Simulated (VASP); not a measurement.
# YP: single point with PBE

YP:

```
Y P
1.0
     0.00000    2.99974    2.99974
     2.99974    0.00000    2.99974
     2.99974    2.99974    0.00000
Y P
1 1
Cartesian
  0.0000 0.0000 0.0000
  4.4996 4.4996 4.4996
```

The cell comes from a database or a generator and needn't be the stable form of this composition.

The cell isn't the ideal one: N replaced by P, lengths x 1.083, strained and moved within the space group.

| Item | Value |
| --- | --- |
| Program | VASP 6.6.1 |
| Task | single point |
| Functional | PBE |
| Potentials or basis | VASP PAW PBE potentials, release 64 (Y_sv, P) |
| Cutoff | 520 eV |
| k mesh | 8 × 8 × 8 |
| Occupations | gaussian, width 0.02 eV |
| Spin | no spin polarisation |
| Dipole correction | no |
| Further INCAR settings | ALGO = Normal; EDIFF = 1e-06; NBANDS = 15 |

```
Pressure               : 10.2 GPa
Band gap on the k mesh : 1.46 eV, direct
```

Levels at points of the mesh, in eV from the valence-band top:
```csv
k point,band 6,band 7,band 8,band 9,band 10,band 11
"(0.00, 0.00, 0.00)",-1.12,-1.12,-1.12,3.36,3.49,3.49
"(0.50, 0.00, 0.00)",-1.92,-0.74,-0.74,3.80,4.02,4.02
"(0.50, 0.50, 0.00)",-2.43,0.00,0.00,1.46,3.76,4.87
```

Run time: 28 s on 1 thread of Intel(R) Xeon(R) Platinum 8488C (Sapphire Rapids) (shared host), peak memory 0.19 GiB.

A k mesh can miss the band edges.
